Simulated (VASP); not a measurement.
# LiMnTe2 (P3m1) in VASP: single point with PBEsol+U

Aim: the single point of LiMnTe2 with PBEsol+U.

Everything below comes from runs of VASP 6.6.1. Logs are shortened: lines on timing, memory, paths and dates and some standing lists are left out, and cuts for length are marked.

### Step 1. The cell of the first run

The structure is trigonal, space group P3m1 (No. 156). Conventional cell: a = 4.241 Å, b = 4.241 Å, c = 7.213 Å, α = 90.00°, β = 90.00°, γ = 120.00°. Within 3.7 Å of Li (site symmetry 3m) lie 6 Te at 2.84 to 3.21 Å. Mn (site symmetry 3m) has 4 Te at 2.54 to 2.71 Å within 3.3 Å. Te (site symmetry 3m) has 1 Mn at 2.54 Å and 3 Li at 2.84 Å within 3.3 Å. Within 3.6 Å of Te (site symmetry 3m) lie 3 Mn at 2.71 Å and 3 Li at 3.21 Å.

### Step 2. Single point, PBEsol+U, collinear spin, ferromagnetic start

File INCAR:

```
SYSTEM = LiMnTe2
PREC = Accurate ; ENCUT = 520
EDIFF = 1E-6 ; ISMEAR = -1
SIGMA = 0.05 ; LREAL = .FALSE.
LASPH = .TRUE. ; NELM = 150
ALGO = Normal ; ISIF = 2
LWAVE = .FALSE. ; LCHARG = .TRUE.
ISPIN = 2 ; MAGMOM = 0 4.5 0 0
LORBIT = 11 ; LMAXMIX = 4
LDAU = .TRUE. ; LDAUTYPE = 2
LDAUL = -1 2 -1 ; LDAUU = 0 4 0
LDAUJ = 0 0 0 ; LDAUPRINT = 1
GGA = PS ; LELF = .TRUE.
LVHAR = .TRUE. ; NBANDS = 26
```

File KPOINTS:

```
regular mesh
0
G
  8 8 4
  0 0 0
```

File POSCAR:

```
LiMnTe2
1.0
    4.2406759371      0.0000000000      0.0000000000
   -2.1203379686      3.6725330908      0.0000000000
    0.0000000000      0.0000000000      7.2134930000
Li Mn Te
1 1 2
Direct
    0.0000000000      0.0000000000      0.7969710000
    0.3333333300      0.6666666700      0.3487700000
    0.3333333300      0.6666666700      0.9973020000
    0.6666666700      0.3333333300      0.5096570000
```

Potentials or basis: VASP PAW PBE potentials, release 64 (Li_sv, Mn_pv, Te).

On the command line:

```console
cat potpaw_PBE.64/Li_sv/POTCAR potpaw_PBE.64/Mn_pv/POTCAR potpaw_PBE.64/Te/POTCAR > POTCAR
mpirun -np 1 vasp_std > vasp.out
```

OUTCAR:

```text
SYSTEM = LiMnTe2
   PREC = Accurate
   ENCUT = 520
   EDIFF = 1E-6
   ISMEAR = -1
   LREAL = .FALSE.
   LASPH = .TRUE.
   NELM = 150
   ISIF = 2
   ISPIN = 2
   LORBIT = 11
   GGA = PS

 ion  position               nearest neighbor table
   1  0.000  0.000  0.797-   3 2.84   3 2.84   3 2.84
   2  0.333  0.667  0.349-   3 2.54   4 2.71   4 2.71   4 2.71
   3  0.333  0.667  0.997-   2 2.54   1 2.84   1 2.84   1 2.84
   4  0.667  0.333  0.510-   2 2.71   2 2.71   2 2.71

  LATTYP: Found a hexagonal cell.
 ALAT       =     4.2406759371
 C/A-ratio  =     1.7010243431

  Lattice vectors:

 A1 = (   4.2406759371,   0.0000000000,   0.0000000000)
 A2 = (  -2.1203379686,   3.6725330908,   0.0000000000)
 A3 = (   0.0000000000,   0.0000000000,   7.2134930000)

Analysis of symmetry for initial positions (statically):
=====================================================================
 Subroutine PRICEL returns:
 Original cell was already a primitive cell.

 Routine SETGRP: Setting up the symmetry group for a
 hexagonal supercell.

 Subroutine GETGRP returns: Found  6 space group operations
 (whereof  6 operations were pure point group operations)
 out of a pool of 24 trial point group operations.

The static configuration has the point symmetry C_3v.

Analysis of symmetry for dynamics (positions and initial velocities):
=====================================================================
 Subroutine PRICEL returns:
 Original cell was already a primitive cell.

 Routine SETGRP: Setting up the symmetry group for a
 hexagonal supercell.

 Subroutine GETGRP returns: Found  6 space group operations
 (whereof  6 operations were pure point group operations)
 out of a pool of 24 trial point group operations.

The dynamic configuration has the point symmetry C_3v.

Analysis of structural, dynamic, and magnetic symmetry:
=====================================================================
 Subroutine PRICEL returns:
 Original cell was already a primitive cell.

 Routine SETGRP: Setting up the symmetry group for a
 hexagonal supercell.

 Subroutine GETGRP returns: Found  6 space group operations
 (whereof  6 operations were pure point group operations)
 out of a pool of 24 trial point group operations.

The overall configuration has the point symmetry C_3v.

 Subroutine INISYM returns: Found  6 space group operations
 (whereof  6 operations are pure point group operations),
 and found     1 'primitive' translations

----------------------------------------------------------------------------------------

                                     Primitive cell

  volume of cell :     112.3431

  direct lattice vectors                    reciprocal lattice vectors
     4.240675937  0.000000000  0.000000000     0.235811464  0.136145812  0.000000000
    -2.120337969  3.672533091  0.000000000     0.000000000  0.272291624  0.000000000
     0.000000000  0.000000000  7.213493000     0.000000000  0.000000000  0.138629094

  length of vectors
     4.240675937  4.240675937  7.213493000     0.272291624  0.272291624  0.138629094

  position of ions in fractional coordinates (direct lattice)
     0.000000000  0.000000000  0.796971000
     0.333333330  0.666666670  0.348770000
     0.333333330  0.666666670  0.997302000
     0.666666670  0.333333330  0.509657000

  ion indices of the primitive-cell ions
   primitive index   ion index
                 1           1
                 2           2
                 3           3
                 4           4

----------------------------------------------------------------------------------------

 KPOINTS: regular mesh

Automatic generation of k-mesh.
 Grid dimensions read from file:
 generate k-points for:    8    8    4

 Generating k-lattice:

  Cartesian coordinates                     Fractional coordinates (reciprocal lattice)
     0.029476433  0.017018227  0.000000000     0.125000000  0.000000000  0.000000000
     0.000000000  0.034036453  0.000000000     0.000000000  0.125000000  0.000000000
     0.000000000  0.000000000  0.034657274     0.000000000  0.000000000  0.250000000

  Length of vectors
     0.034036453  0.034036453  0.034657274

  Shift w.r.t. Gamma in fractional coordinates (k-lattice)
     0.000000000  0.000000000  0.000000000

 Subroutine IBZKPT returns following result:
 ===========================================

 Found     35 irreducible k-points:

 Following reciprocal coordinates:
            Coordinates               Weight
  0.000000  0.000000  0.000000      1.000000
  0.125000  0.000000  0.000000      6.000000
  0.250000  0.000000  0.000000      6.000000
  0.375000  0.000000  0.000000      6.000000
  0.500000  0.000000  0.000000      3.000000
  0.125000  0.125000  0.000000      6.000000
[... 16 lines left out ...]
 -0.125000  0.500000  0.250000     12.000000
  0.250000  0.250000  0.250000     12.000000
 [... further k-points ...]
   k-points           NKPTS =     35   k-points in BZ     NKDIM =     35   number of bands    NBANDS=     26
   number of dos      NEDOS =    301   number of ions     NIONS =      4
   total plane-waves  NPLWV =  55296
   dimension x,y,z NGX =    32 NGY =   32 NGZ =   54
   dimension x,y,z NGXF=    64 NGYF=   64 NGZF=  108
   ions per type =               1   1   2
   NGX,Y,Z   is equivalent  to a cutoff of  12.54, 12.54, 12.45 a.u.
   NGXF,Y,Z  is equivalent  to a cutoff of  25.09, 25.09, 24.89 a.u.
 SYSTEM =  LiMnTe2
   PREC   = accura    normal or accurate (medium, high low for compatibility)
   ISTART =      0    job   : 0-new  1-cont  2-samecut
   ICHARG =      2    charge: 1-file 2-atom 10-const
   ISPIN  =      2    spin polarized calculation?
   LNONCOLLINEAR =      F non collinear calculations
   LSORBIT =      F    spin-orbit coupling
   LASPH  =      T    aspherical Exc in radial PAW
   ENCUT  =  520.0 eV  38.22 Ry    6.18 a.u.   7.88  7.88 13.41*2*pi/ulx,y,z
   NELM   =    150;   NELMIN=  2; NELMDL= -5     # of ELM steps
   EDIFF  = 0.1E-05   stopping-criterion for ELM
   LREAL  =      F    real-space projection
   EDIFFG = 0.1E-04   stopping-criterion for IOM
   NSW    =      0    number of steps for IOM
   IBRION =     -1    ionic relax: 0-MD 1-quasi-New 2-CG
   NFREE  =      0    steps in history (QN), initial steepest desc. (CG)
   ISIF   =      2    stress and relaxation
   ISYM   =      2    0-nonsym 1-usesym 2-fastsym
   POTIM  = 0.5000    time-step for ionic-motion
   TEBEG  =    0.0;   TEEND  =   0.0 temperature during run
   PSTRESS=    0.0 pullay stress
   NELECT =      28.0000    total number of electrons
   NUPDOWN=      -1.0000    fix difference up-down
   EMIN   =  10.00;   EMAX   =-10.00  energy-range for DOS
   EFERMI =   0.00;   METHOD = LEGACY
   ISMEAR =    -1;   SIGMA  =   0.05  broadening in eV -4-tet -1-fermi 0-gaus
   EFERMI_NEDOS =   21; number of points for ismear=-14 and -15
   IALGO  =     38    algorithm
   IMIX   =      4    mixing-type and parameters
     AMIX     =   0.40;   BMIX     =  1.00
     AMIX_MAG =   1.60;   BMIX_MAG =  1.00
  volume/ion in A,a.u.               =      28.09       189.53
  Fermi-wavevector in a.u.,A,eV,Ry     =   1.030257  1.946903 14.441611  1.061428
  Thomas-Fermi vector in A             =   2.164345
   LORBIT       =     11    0 simple, 1 ext, 2 COOP (PROOUT), +10 PAW based schemes
 LDA+U is selected, type is set to LDAUTYPE =  2
   angular momentum for each species LDAUL =    -1    2   -1
   U (eV)           for each species LDAUU =   0.0  4.0  0.0
   J (eV)           for each species LDAUJ =   0.0  0.0  0.0
   GGA     = PS    functional components
   LHFCALC =     F    Hartree Fock is set to
   AEXX    =    0.0000 exact exchange contribution
   IVDW    =     0    specifies the selected vdW correction
   LEPSILON=     F    determine dielectric tensor
   LRPA    =     F    only Hartree local field effects (RPA)
 spin polarized calculation
  energy-cutoff  :      520.00
  volume of cell :      112.34
 maximum number of plane-waves:      3044
   NGX = 15   NGY = 15   NGZ = 27

atom =   2  type =  2  l = 2

 onsite density matrix

spin component  1

  0.9252  0.0000  0.0000  0.0045 -0.0000
  0.0000  0.9198  0.0000 -0.0000  0.0045
  0.0000  0.0000  0.9186  0.0000  0.0000
  0.0045 -0.0000  0.0000  0.9198 -0.0000
 -0.0000  0.0045  0.0000 -0.0000  0.9252

spin component  2

  0.0415 -0.0000  0.0000 -0.0239  0.0000
 -0.0000  0.0548 -0.0000 -0.0000 -0.0239
  0.0000 -0.0000  0.0873 -0.0000  0.0000
 -0.0239 -0.0000 -0.0000  0.0548  0.0000
  0.0000 -0.0239  0.0000  0.0000  0.0415

 occupancies and eigenvectors

  o =  0.0233  v =  0.0000  0.0000  0.0000  0.0000  0.0000  0.7415  0.2206 -0.0000  0.5632  0.2904      0.0000  0.0000  0.0000  0.0000  0.0000  0.0000  0.0000  0.0000  0.0000  0.0000
  o =  0.0233  v =  0.0000  0.0000  0.0000  0.0000  0.0000  0.2904 -0.5632  0.0000  0.2206 -0.7415      0.0000  0.0000  0.0000  0.0000  0.0000  0.0000  0.0000  0.0000  0.0000  0.0000
  o =  0.0730  v =  0.0000  0.0000  0.0000  0.0000  0.0000  0.5632 -0.2904 -0.0000 -0.7415  0.2206      0.0000  0.0000  0.0000  0.0000  0.0000  0.0000  0.0000  0.0000  0.0000  0.0000
  o =  0.0730  v =  0.0000  0.0000  0.0000  0.0000  0.0000  0.2206  0.7415  0.0000 -0.2904 -0.5632      0.0000  0.0000  0.0000  0.0000  0.0000  0.0000  0.0000  0.0000  0.0000  0.0000
  o =  0.0873  v =  0.0000  0.0000  0.0000  0.0000  0.0000  0.0000 -0.0000  1.0000 -0.0000  0.0000      0.0000  0.0000  0.0000  0.0000  0.0000  0.0000  0.0000  0.0000  0.0000  0.0000
  o =  0.9172  v = -0.4597  0.3172  0.0000  0.8097 -0.1801  0.0000  0.0000  0.0000  0.0000  0.0000      0.0000  0.0000  0.0000  0.0000  0.0000  0.0000  0.0000  0.0000  0.0000  0.0000
  o =  0.9172  v = -0.1801 -0.8097 -0.0000  0.3172  0.4597  0.0000  0.0000  0.0000  0.0000  0.0000      0.0000  0.0000  0.0000  0.0000  0.0000  0.0000  0.0000  0.0000  0.0000  0.0000
  o =  0.9186  v =  0.0000 -0.0000  1.0000 -0.0000  0.0000  0.0000  0.0000  0.0000  0.0000  0.0000      0.0000  0.0000  0.0000  0.0000  0.0000  0.0000  0.0000  0.0000  0.0000  0.0000
  o =  0.9278  v = -0.8097 -0.1801 -0.0000 -0.4597 -0.3172  0.0000  0.0000  0.0000  0.0000  0.0000      0.0000  0.0000  0.0000  0.0000  0.0000  0.0000  0.0000  0.0000  0.0000  0.0000
  o =  0.9278  v =  0.3172 -0.4597 -0.0000  0.1801 -0.8097  0.0000  0.0000  0.0000  0.0000  0.0000      0.0000  0.0000  0.0000  0.0000  0.0000  0.0000  0.0000  0.0000  0.0000  0.0000

 number of electron      28.0000009 magnetization       4.2188982

 Free energy of the ion-electron system (eV)
  ---------------------------------------------------
  ext. energy  EPLUGINS =         0.00000000
  ---------------------------------------------------
  free energy    TOTEN  =       -17.96818299 eV

  energy without entropy =      -17.95100759  energy(sigma->0) =      -17.95959529

 E-fermi :   3.4447     XC(G=0):  -8.7964

 val. band max:        3.4389245558   @ k =   0.3750   0.0000   0.5000
 cond. band min:       3.4690806563   @ k =   0.0000   0.1250   0.2500
 fundamental gap:      0.0301561005
 Fermi energy:         3.4447285756

 spin component 1

 k-point     1 :       0.0000    0.0000    0.0000
  band No.  band energies     occupation
      1     -46.9016      1.00000
      2     -46.9016      1.00000
      3     -46.8433      1.00000
      4     -41.7309      1.00000
      5      -7.6508      1.00000
      6      -6.6471      1.00000
[... 685 lines left out ...]
     25      11.6137      0.00000
     26      12.4823      0.00000

 [... further k-points ...]

 spin component 2

 k-point     1 :       0.0000    0.0000    0.0000
  band No.  band energies     occupation
      1     -42.2590      1.00000
      2     -42.2536      1.00000
      3     -42.2536      1.00000
      4     -41.7254      1.00000
      5      -7.6480      1.00000
      6      -6.7835      1.00000
[... 685 lines left out ...]
     25      11.9497      0.00000
     26      12.9796      0.00000

 [... further k-points ...]
[... 5 lines left out ...]
  --------------------------------------------------------------------------------------
  -------------------------------------------------------------------------------------
  Total       -0.2940456     -0.2940456      2.0313948      0.0000000     -0.0000000     -0.0000000
  in kB       -4.1935214     -4.1935214     28.9706677      0.0000000     -0.0000000     -0.0000000
  external PRESSURE =       6.8612083 kB  Pullay stress =       0.0000000 kB

 VOLUME and BASIS-vectors are now :
 -----------------------------------------------------------------------------
  energy-cutoff  :      520.00
  volume of cell :      112.34
      direct lattice vectors                 reciprocal lattice vectors
     4.240675937  0.000000000  0.000000000     0.235811464  0.136145812  0.000000000
    -2.120337969  3.672533091  0.000000000     0.000000000  0.272291624  0.000000000
     0.000000000  0.000000000  7.213493000     0.000000000  0.000000000  0.138629094

 POSITION                                       TOTAL-FORCE (eV/Angst)
 -----------------------------------------------------------------------------------
      0.00000      0.00000      5.74894        -0.000000      0.000000     -0.077219
     -0.00000      2.44836      2.51585         0.000000     -0.000000      0.480171
     -0.00000      2.44836      7.19403        -0.000000      0.000000     -0.804278
      2.12034      1.22418      3.67641        -0.000000     -0.000000      0.401327
 -----------------------------------------------------------------------------------
    total drift:                                0.000019     -0.000011      0.002310

  FREE ENERGIE OF THE ION-ELECTRON SYSTEM (eV)
  ---------------------------------------------------
  free  energy   TOTEN  =       -17.9681829875 eV

  energy  without entropy=      -17.9510075888  energy(sigma->0) =      -17.95959529

 total charge

# of ion       s       p       d       tot
------------------------------------------
    1        2.011   0.042   0.000   2.053
    2        0.301   6.223   4.871  11.394
    3        1.371   2.015   0.014   3.401
    4        1.355   2.087   0.021   3.463
--------------------------------------------------
tot          5.038  10.367   4.906  20.311

 magnetization (x)

# of ion       s       p       d       tot
------------------------------------------
    1        0.002  -0.001   0.000   0.001
    2        0.050   0.051   4.319   4.420
    3       -0.005  -0.233   0.004  -0.235
    4        0.002  -0.118   0.008  -0.108
--------------------------------------------------
tot          0.049  -0.300   4.331   4.079
```

Wall time 3.1 min (1 thread of Intel Xeon Platinum 8175M at 2.50GHz (Skylake/Cascade Lake), shared host); peak memory 0.37 GiB.

What came out:

```yaml
Free_energy: -17.9682 eV
Largest_force: 0.804 eV/Å
Net_moment: 4.22 μB per cell
Site_moments: Li +0.00; Mn +4.42; Te -0.23, -0.11 μB
Valence_electrons_inside_the_program's_atomic_spheres: Li 2.05; Mn 11.39; Te 3.40, 3.46
```

Forces on the atoms (eV/Å):
```
Li   0.000  0.000 -0.077
Mn   0.000  0.000  0.480
Te   0.000  0.000 -0.804
Te   0.000  0.000  0.401
```

Eigenvalues of the final occupation matrices:
| site | spin | trace | eigenvalues |
| --- | --- | --- | --- |
| site 2 d | 1 | 4.61 | 0.92 0.92 0.92 0.93 0.93 |
| site 2 d | 2 | 0.28 | 0.02 0.02 0.07 0.07 0.09 |

Caveat: the cutoff is under 1.25 times the usual one of these potentials, so pressure, stress and relaxed cells hold a basis-set (Pulay) error; the PAW data sets were made with another functional, which shifts forces and pressure a little; spin-orbit coupling is left out, which moves the levels of the heavy elements; a cell with one magnetic atom can't hold antiferromagnetic order, which such compounds often take; the U is typed as a test and isn't derived for this compound. The state reached can hang on the start; a lower one may exist.
